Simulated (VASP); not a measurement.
Input of a VASP 6.6.1 run:

The input INCAR:

```
  PREC = Accurate
  ENCUT = 520
  EDIFF = 1E-6
  ISMEAR = -1
  SIGMA = 0.05
  LREAL = False
  LASPH = True
  NELM = 60
  ALGO = Normal
  ISIF = 2
  LWAVE = False
  LCHARG = False
  GGA = PS
  NBANDS = 34
```

File KPOINTS:

```
Automatic mesh
0
Gamma
  8 8 8
```

File POSCAR:

```
YSn3
1.0
    4.6193400000      0.0000000000      0.0000000000
    0.0000000000      4.6193400000      0.0000000000
    0.0000000000      0.0000000000      4.6660000000
Y Sn
1 3
Direct
    0.0000000000      0.0000000000      0.0000000000
    0.0000000000      0.5000000000      0.5000000000
    0.5000000000      0.0000000000      0.5000000000
    0.5000000000      0.5000000000      0.0000000000
```

Potentials or basis: VASP PAW PBE potentials, release 64 (Y_sv, Sn_d).

The run is started by

```console
$ cat potpaw_PBE.64/Y_sv/POTCAR potpaw_PBE.64/Sn_d/POTCAR > POTCAR
$ mpirun -np 1 vasp_std > vasp.out
```

(1) Estimate the pressure.

(2) Estimate the band gap on the k mesh.

Results:

(1) 0.4 GPa.

(2) zero (an odd number of electrons rules out a gap without spin polarisation).

Caveat: the cell differs from its parent crystal (equal xx and yy strain of -1 %); the PAW data sets were made with another functional, which shifts forces and pressure a little; spin-orbit coupling is left out, which moves the levels of the heavy elements.

Cost: the PBEsol single point behind this (4 atoms in its input) needed 2.5 min of wall time on one MPI rank of Intel Xeon Platinum 8488C (Sapphire Rapids). The host was shared with other jobs.
